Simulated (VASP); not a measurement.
# SBr: vacancies and antisites compared, part 5 of 23

Wanted: a map of the native defects of SBr, all in one supercell and at one level. The start is a cell from a database of measured crystal structures.

VASP 6.6.1, plane waves and PAW; the level of theory is named at each step.

So far. Step 2 (The host at zero pressure): An edge changed by 4 % against the database cell. Step 3 (Relax the host again, on a new basis): The start already met the threshold, so nothing moved.

### Step 5. The perfect supercell

Level of this step: PBEsol; plane waves and PAW (Br, S) (VASP).

System of this step: SBr. The structure is orthorhombic, space group Aea2 (No. 41). The conventional cell has a = 13.795 Å, b = 6.559 Å, c = 4.965 Å, α = 90.00°, β = 90.00°, γ = 90.00°. Nearest to Br lie 1 S at 2.29 Å. Nearest to S lie 1 S at 1.93 Å and 1 Br at 2.29 Å. Farther neighbours and most contacts between anions are not listed.

The same cell, mesh and cutoff without the defect give the energy to subtract and, in a gapped host, the band edges to count from, so that most errors cancel.

File INCAR:

```
SYSTEM = SBr
PREC = Normal
ENCUT = 300
EDIFF = 1E-05
NELM = 120
ISMEAR = 0
SIGMA = 0.05
LREAL = Auto
ALGO = Fast
GGA = PS
LORBIT = 11
LWAVE = .FALSE.
LCHARG = .FALSE.
NCORE = 8
```

File POSCAR:

```
SBr
1.0
   13.7953304268      0.0000000000      0.0000000000
    0.0000000000      6.5588455060      4.9647445428
    0.0000000000     -6.5588455060      4.9647445428
Br S
16 16
Direct
    0.6661570968      0.2175485928      0.2768801010
    0.6661570968      0.2175485928      0.7768801010
    0.6661570968      0.7175485928      0.2768801010
    0.6661570968      0.7175485928      0.7768801010
    0.3338429032      0.2768801010      0.2175485927
    0.3338429032      0.2768801010      0.7175485927
    0.3338429032      0.7768801010      0.2175485927
    0.3338429032      0.7768801010      0.7175485927
    0.8338429032      0.4675485928      0.0268801010
    0.8338429032      0.4675485928      0.5268801010
    0.8338429032      0.9675485928      0.0268801010
    0.8338429032      0.9675485928      0.5268801010
    0.1661570968      0.0268801010      0.4675485928
    0.1661570968      0.0268801010      0.9675485928
    0.1661570968      0.5268801010      0.4675485927
    0.1661570968      0.5268801010      0.9675485928
    0.5459795545      0.3470183770      0.4580529293
    0.5459795545      0.3470183770      0.9580529293
    0.5459795545      0.8470183770      0.4580529293
    0.5459795545      0.8470183770      0.9580529293
    0.4540204455      0.4580529293      0.3470183770
    0.4540204455      0.4580529293      0.8470183770
    0.4540204455      0.9580529293      0.3470183769
    0.4540204455      0.9580529293      0.8470183770
    0.9540204455      0.0970183770      0.2080529293
    0.9540204455      0.0970183769      0.7080529293
    0.9540204455      0.5970183770      0.2080529293
    0.9540204455      0.5970183770      0.7080529293
    0.0459795545      0.2080529293      0.0970183770
    0.0459795545      0.2080529293      0.5970183770
    0.0459795545      0.7080529293      0.0970183769
    0.0459795545      0.7080529293      0.5970183770
```

File KPOINTS:

```
Automatic mesh
0
Gamma
1 2 2
0 0 0
```

The projector-augmented-wave data sets are Br and S (PBE family, release 64).

The run is started by

```sh
mpirun -np 8 vasp_std
```

Log:

```text
[banner, memory and clock lines left out]
running    8 mpi-ranks, on    1 nodes
 distrk:  each k-point on    8 cores,    1 groups
 distr:  one band on    8 cores,    1 groups

 POSCAR found type information on POSCAR BrS
 POSCAR found :  2 types and      32 ions
 [... a notice as in an earlier step ...]

 [... a notice as in an earlier step ...]

 LDA part: xc-table for (Slater+PW92), standard interpolation
 POSCAR, INCAR and KPOINTS ok, starting setup
 FFT: planning ... GRIDC
 FFT: planning ... GRID_SOFT
 FFT: planning ... GRID
 WAVECAR not read
 entering main loop
       N       E                     dE             d eps       ncg     rms          rms(c)
DAV:   1     0.115008689712E+04    0.11501E+04   -0.65121E+04   744   0.923E+02
DAV:   2     0.428283346278E+01   -0.11458E+04   -0.11135E+04   976   0.216E+02
DAV:   3    -0.999241481553E+02   -0.10421E+03   -0.10219E+03   840   0.738E+01
DAV:   4    -0.102639494867E+03   -0.27153E+01   -0.26842E+01   944   0.126E+01
DAV:   5    -0.102702769349E+03   -0.63274E-01   -0.63164E-01   976   0.188E+00    0.517E+01
RMM:   6    -0.101004136407E+03    0.16986E+01   -0.16026E+00   756   0.261E+00    0.307E+01
RMM:   7    -0.100577842881E+03    0.42629E+00   -0.25700E+00   776   0.360E+00    0.143E+00
RMM:   8    -0.100560965471E+03    0.16877E-01   -0.25730E-01   825   0.157E+00    0.711E-01
RMM:   9    -0.100554862273E+03    0.61032E-02   -0.69268E-02   846   0.669E-01    0.197E-01
RMM:  10    -0.100555756843E+03   -0.89457E-03   -0.14474E-02   959   0.248E-01    0.150E-01
RMM:  11    -0.100555902292E+03   -0.14545E-03   -0.20305E-03   900   0.112E-01    0.577E-02
RMM:  12    -0.100555893877E+03    0.84141E-05   -0.63013E-04   998   0.470E-02    0.276E-02
RMM:  13    -0.100555900602E+03   -0.67249E-05   -0.12369E-04   871   0.249E-02    0.192E-02
RMM:  14    -0.100555899650E+03    0.95208E-06   -0.37064E-05   618   0.139E-02
   1 F= -.10055590E+03 E0= -.10055590E+03  d E =-.262381E-16
```

Wall time 6 s (8 MPI ranks of Intel Xeon 6975P-C (Granite Rapids), shared host); peak memory 1.1 GiB.

Parts of OUTCAR (step 5):

```text
   k-points           NKPTS =      3   k-points in BZ     NKDIM =      3   number of bands    NBANDS=    124

   ENCUT  =  300.0 eV  22.05 Ry    4.70 a.u.  19.48 11.62 11.62*2*pi/ulx,y,z

   NELECT =     208.0000    total number of electrons

 E-fermi :   1.1899

 k-point     1 :       0.0000    0.0000    0.0000
  band No.  band energies     occupation
    ...
    100       0.7379      2.00000
    101       0.8072      2.00000
    102       0.8072      2.00000
    103       0.8072      2.00000
    104       0.8072      2.00000
    105       2.8017      0.00000
    106       2.8435      0.00000
    107       2.9668      0.00000
    108       3.1300      0.00000
    109       3.1300      0.00000
    ...

  Total       -0.1642576     -0.6158839     -1.1291332      0.0000000      0.0000000      0.0000000
  in kB       -0.2929204     -1.0983051     -2.0135821      0.0000000      0.0000000      0.0000000
  external PRESSURE =      -1.1349358 kB  Pullay stress =       0.0000000 kB

 POSITION                                       TOTAL-FORCE (eV/Angst)
 -----------------------------------------------------------------------------------
      9.18986     -0.38915      2.45471         0.000312     -0.015898     -0.002994
      9.18986     -3.66857      4.93708         0.000312     -0.015898     -0.002994
      9.18986      2.89028      4.93708         0.000312     -0.015898     -0.002994
      9.18986     -0.38915      7.41946         0.000312     -0.015898     -0.002994
      4.60547      0.38915      2.45471        -0.000312      0.015898     -0.002994
      4.60547     -2.89028      4.93708        -0.000312      0.015898     -0.002994
      4.60547      3.66857      4.93708        -0.000312      0.015898     -0.002994
      4.60547      0.38915      7.41946        -0.000312      0.015898     -0.002994
     11.50314      2.89028      2.45471        -0.000312     -0.015898     -0.002994
     11.50314     -0.38915      4.93708        -0.000312     -0.015898     -0.002994
     11.50314      6.16970      4.93708        -0.000312     -0.015898     -0.002994
     11.50314      2.89028      7.41946        -0.000312     -0.015898     -0.002994
      2.29219     -2.89028      2.45471         0.000312      0.015898     -0.002994
      2.29219     -6.16970      4.93708         0.000312      0.015898     -0.002994
      2.29219      0.38915      4.93708         0.000312      0.015898     -0.002994
      2.29219     -2.89028      7.41946         0.000312      0.015898     -0.002994
      7.53197     -0.72826      3.99697         0.010328     -0.007263      0.002994
      7.53197     -4.00768      6.47935         0.010328     -0.007263      0.002994
      7.53197      2.55116      6.47935         0.010328     -0.007263      0.002994
      7.53197     -0.72826      8.96172         0.010328     -0.007263      0.002994
      6.26336      0.72826      3.99697        -0.010328      0.007263      0.002994
      6.26336     -2.55116      6.47935        -0.010328      0.007263      0.002994
      6.26336      4.00768      6.47935        -0.010328      0.007263      0.002994
      6.26336      0.72826      8.96172        -0.010328      0.007263      0.002994
[...]
-----------------------------------------------------------------------------------
    total drift:                                0.000000     -0.000009     -0.029508

  FREE ENERGIE OF THE ION-ELECTRON SYSTEM (eV)
  ---------------------------------------------------
  free  energy   TOTEN  =      -100.5558996503 eV

  energy  without entropy=     -100.5558996503  energy(sigma->0) =     -100.55589965

[... 2 parts as in an earlier step ...]

[... 10 further parts left out ...]
```

This step gave:

```
electrons           : 208
free energy (TOTEN) : -100.5559 eV
Fermi energy        : 1.190 eV
gap on the k-mesh   : 1.903 eV
```

No direct gap is given, since this cell folds other wave vectors onto the zone centre.

The perfect cell has a gap of 1.90 eV on this mesh, with its valence-band top at 0.898 eV, and charged states follow.

### Step 6. Relaxing the atoms

This step: PBEsol; plane waves and PAW (Br) (VASP 6.6.1).

System of this step: Br2. The cell holds 2 atoms: 2 Br. Cell: a = 11.000 Å, b = 11.500 Å, c = 15.000 Å, α = 90.0°, β = 90.0°, γ = 90.0°. Vacuum lies along a, b and c.

The reference for Br is the Br2 molecule, relaxed in a box at the cutoff of the large cell.

File INCAR:

```
SYSTEM = Br
PREC = Normal
ENCUT = 300
EDIFF = 1E-05
NELM = 120
ISMEAR = 0
SIGMA = 0.01
LREAL = Auto
ALGO = Fast
GGA = PS
NBANDS = 13
LORBIT = 11
LWAVE = .FALSE.
LCHARG = .FALSE.
NCORE = 8
IBRION = 2
NSW = 20
ISIF = 2
EDIFFG = -0.03
POTIM = 0.4
MAXMIX = 40
ISYM = 0
```

File POSCAR:

```
Br
1.0
   11.0000000000      0.0000000000      0.0000000000
    0.0000000000     11.5000000000      0.0000000000
    0.0000000000      0.0000000000     15.0000000000
Br
2
Direct
    0.5000000000      0.5000000000      0.4240000000
    0.5000000000      0.5000000000      0.5760000000
```

File KPOINTS:

```
Automatic mesh
0
Gamma
1 1 1
0 0 0
```

PAW data sets: Br (PBE family, release 64).

The run is started by

```sh
mpirun -np 8 vasp_gam
```

Log:

```text
[banner, memory and clock lines left out]
running    8 mpi-ranks, on    1 nodes
 distrk:  each k-point on    8 cores,    1 groups
 distr:  one band on    8 cores,    1 groups

 POSCAR found type information on POSCAR Br
 POSCAR found :  1 types and       2 ions
 [... a notice as in an earlier step ...]

|                                                                             |
|               ----> ADVICE to this user running VASP <----                  |
|                                                                             |
|     You have a (more or less) 'small supercell' and for smaller cells       |
|     it is recommended to use the reciprocal-space projection scheme!        |
|     The real-space optimization is not efficient for small cells and it     |
|     is also less accurate ...                                               |
|     Therefore, set LREAL=.FALSE. in the INCAR file.                         |
|                                                                             |

 [... a notice as in an earlier step ...]

 LDA part: xc-table for (Slater+PW92), standard interpolation
 POSCAR, INCAR and KPOINTS ok, starting setup
 FFT: planning ... GRIDC
 FFT: planning ... GRID_SOFT
 FFT: planning ... GRID
 WAVECAR not read
 entering main loop
       N       E                     dE             d eps       ncg     rms          rms(c)
DAV:   1     0.730670029622E+02    0.73067E+02   -0.25075E+03    42   0.348E+02
DAV:   2     0.154366450579E+02   -0.57630E+02   -0.54073E+02    36   0.885E+01
DAV:   3    -0.127194379810E+01   -0.16709E+02   -0.16688E+02    36   0.499E+01
DAV:   4    -0.351739240333E+01   -0.22454E+01   -0.22450E+01    31   0.157E+01
DAV:   5    -0.355324068850E+01   -0.35848E-01   -0.35848E-01    31   0.215E+00    0.694E+00
RMM:   6    -0.332515717282E+01    0.22808E+00   -0.12696E-01    26   0.212E+00    0.418E+00
RMM:   7    -0.322525449717E+01    0.99903E-01   -0.30178E-01    26   0.341E+00    0.291E-01
RMM:   8    -0.322669523884E+01   -0.14407E-02   -0.25024E-02    26   0.117E+00    0.763E-02
RMM:   9    -0.322733010315E+01   -0.63486E-03   -0.29098E-03    26   0.401E-01    0.578E-02
RMM:  10    -0.322922857374E+01   -0.18985E-02   -0.10688E-03    26   0.213E-01    0.727E-02
RMM:  11    -0.322934866878E+01   -0.12010E-03   -0.28219E-04    26   0.102E-01    0.259E-02
RMM:  12    -0.323035259939E+01   -0.10039E-02   -0.29767E-04    26   0.868E-02    0.105E-02
RMM:  13    -0.323066256516E+01   -0.30997E-03   -0.74862E-05    25   0.437E-02    0.692E-03
RMM:  14    -0.323107999256E+01   -0.41743E-03   -0.97546E-05    24   0.415E-02    0.480E-03
RMM:  15    -0.323115205904E+01   -0.72066E-04   -0.22471E-05    23   0.215E-02    0.718E-03
RMM:  16    -0.323128756784E+01   -0.13551E-03   -0.12933E-05    19   0.143E-02    0.151E-03
RMM:  17    -0.323130507194E+01   -0.17504E-04   -0.22641E-06    18   0.704E-03    0.164E-03
RMM:  18    -0.323132131321E+01   -0.16241E-04   -0.99965E-07    14   0.479E-03    0.878E-04
RMM:  19    -0.323132483437E+01   -0.35212E-05   -0.45543E-07    15   0.415E-03
   1 F= -.32313248E+01 E0= -.32313248E+01  d E =-.323132E+01
 curvature:   0.00 expect dE= 0.000E+00 dE for cont linesearch  0.000E+00
 trial: gam= 0.00000 g(F)=  0.485E-03 g(S)=  0.000E+00 ort = 0.000E+00 (trialstep = 0.100E+01)
 search vector abs. value=  0.485E-03
 bond charge predicted
       N       E                     dE             d eps       ncg     rms          rms(c)
DAV:   1    -0.323144762110E+01   -0.12631E-03   -0.30028E-02    26   0.834E-01    0.167E-01
RMM:   2    -0.323142973274E+01    0.17888E-04   -0.82101E-04    26   0.179E-01    0.109E-01
RMM:   3    -0.323122176339E+01    0.20797E-03   -0.17041E-04    26   0.724E-02    0.291E-02
RMM:   4    -0.323140646496E+01   -0.18470E-03   -0.32049E-05    23   0.373E-02    0.773E-03
RMM:   5    -0.323148109491E+01   -0.74630E-04   -0.11778E-05    20   0.184E-02    0.376E-03
RMM:   6    -0.323149062948E+01   -0.95346E-05   -0.13282E-06    17   0.741E-03
   2 F= -.32314906E+01 E0= -.32314906E+01  d E =-.165795E-03
 trial-energy change:   -0.000166  1 .order   -0.000194   -0.000485    0.000096
 step:   0.8343(harm=  0.8343)  dis= 0.00255  next Energy=    -3.231527 (dE=-0.202E-03)
 reached required accuracy - stopping structural energy minimisation
```

It took 2.2 s on 8 MPI ranks; peak memory 1.1 GiB.

From OUTCAR (step 6):

```text
   k-points           NKPTS =      1   k-points in BZ     NKDIM =      1   number of bands    NBANDS=     13

   ENCUT  =  300.0 eV  22.05 Ry    4.70 a.u.  15.53 16.24 21.18*2*pi/ulx,y,z

   NELECT =      14.0000    total number of electrons

 E-fermi :  -6.4819

 k-point     1 :       0.0000    0.0000    0.0000
  band No.  band energies     occupation
    ...
      3     -10.6957      2.00000
      4      -8.6558      2.00000
      5      -8.6558      2.00000
      6      -6.5730      2.00000
      7      -6.5730      2.00000
      8      -4.3350      0.00000
      9      -0.3687      0.00000
     10       0.4379      0.00000
     11       0.4887      0.00000
     12       0.9065      0.00000
    ...

  Total       -0.0129884     -0.0169425     -0.0516493     -0.0000094     -0.0000130     -0.0000117
  in kB       -0.0109669     -0.0143056     -0.0436107     -0.0000079     -0.0000110     -0.0000099
  external PRESSURE =      -0.0229611 kB  Pullay stress =       0.0000000 kB

 POSITION                                       TOTAL-FORCE (eV/Angst)
 -----------------------------------------------------------------------------------
      5.50000      5.75000      6.35694         0.000006      0.000004      0.015745
      5.50000      5.75000      8.64306        -0.000006     -0.000004     -0.015745
 -----------------------------------------------------------------------------------
    total drift:                               -0.000001      0.000002     -0.000001

  FREE ENERGIE OF THE ION-ELECTRON SYSTEM (eV)
  ---------------------------------------------------
  free  energy   TOTEN  =        -3.2314906295 eV

  energy  without entropy=       -3.2314906295  energy(sigma->0) =       -3.23149063

[... 1 part as in an earlier step ...]

[... 7 further parts left out ...]
```

CONTCAR:

```
Br
   1.00000000000000
    11.0000000000000000    0.0000000000000000    0.0000000000000000
     0.0000000000000000   11.5000000000000000    0.0000000000000000
     0.0000000000000000    0.0000000000000000   15.0000000000000000
  Br
     2
Direct
     0.5000000117087541    0.5000000143987131    0.4237960147691096
     0.4999999882912459    0.4999999856012869    0.5762039852308904
```

Hardly anything moved in the relaxation; the energy changed by under 0.2 meV an atom.

This step gave:

- electronic cycles: 25
- electrons: 14
- free energy (TOTEN): -3.231 eV
- gap between the highest filled and lowest empty level: 2.238 eV

The run ended after 2 ionic steps, 0.000 eV below its first step, once the forces on the free atoms met EDIFFG = -0.03.

Energy at zero smearing: -3.23149 eV.

(Part 5 of 23 ends here.)

[Lines on the potential files, build, host, timing and source positions are cut from VASP's logs without a mark.]

[Logs are printed without paths, hosts, clocks, repeated set-up lines and the standing remarks that a program may print on its own settings, such as how far it seeks lower states.]

[Hosts, paths, dates, database ids (printed as entryN), source tags and the programs' standing remarks are cut or masked in the printed files.]

[In band tables of VASP the shares of atoms and orbitals are scaled to a sum of 1 inside the atoms' spheres.]

[Runs that stopped without an error message from VASP are left out.]
